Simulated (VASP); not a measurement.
TiAu: single point with HSE06

Crystal: TiAu.

```
CELL_PARAMETERS angstrom
3.25400 0.00000 0.00000
0.00000 3.25400 0.00000
0.00000 0.00000 3.25400
ATOMIC_POSITIONS crystal
Au 0.00000 0.00000 0.00000
Ti 0.50000 0.50000 0.50000
```

Measurements of this composition are mostly on another form, of space group No. 51.

```yaml
Program: VASP 6.6.1
Task: single point
Functional: HSE06
Potentials_or_basis: VASP PAW PBE potentials, release 64 (Au, Ti_sv)
Cutoff: 520 eV
k_mesh: 4 × 4 × 4
Occupations: methfessel-paxton, width 0.1 eV
Spin: no spin polarisation
Dipole_correction: no
Exchange_at_q_=_0: truncated
Grid_for_exact_exchange_PRECFOCK: Normal
Screening_parameter: 0.2079 1/A
Further_INCAR_settings: ALGO = Normal; EDIFF = 1e-06; NBANDS = 18
```

- Pressure: -2.6 GPa
- Band gap on the k mesh: none (metal or under the smearing width)

Levels at points of the mesh, in eV from the Fermi level:
```tsv
k point	band 9	band 10	band 11	band 12	band 13	band 14	band 15	band 16
(0.00, 0.00, 0.00)	-5.47	-5.47	0.42	0.42	2.33	2.33	2.33	7.09
(0.50, 0.00, 0.00)	-5.16	-4.70	-3.23	-0.68	0.35	0.35	1.77	3.22
(0.50, 0.50, 0.00)	-4.54	-2.77	-0.80	-0.80	1.07	2.22	2.22	2.81
(0.50, 0.50, 0.50)	-4.51	-2.51	-2.51	-2.51	2.83	2.88	2.88	8.25
```

It took 9.4 min on 1 thread of Intel(R) Xeon(R) 6975P-C (Granite Rapids), on a shared host, peak memory 0.26 GiB.

Caveat: the k mesh is coarse (spacing up to 0.48 Å⁻¹), so the values aren't converged, least of all with exact exchange; the PAW data sets were made with another functional, which shifts forces and pressure a little. Spin-orbit coupling is left out, which matters for the levels of Au.
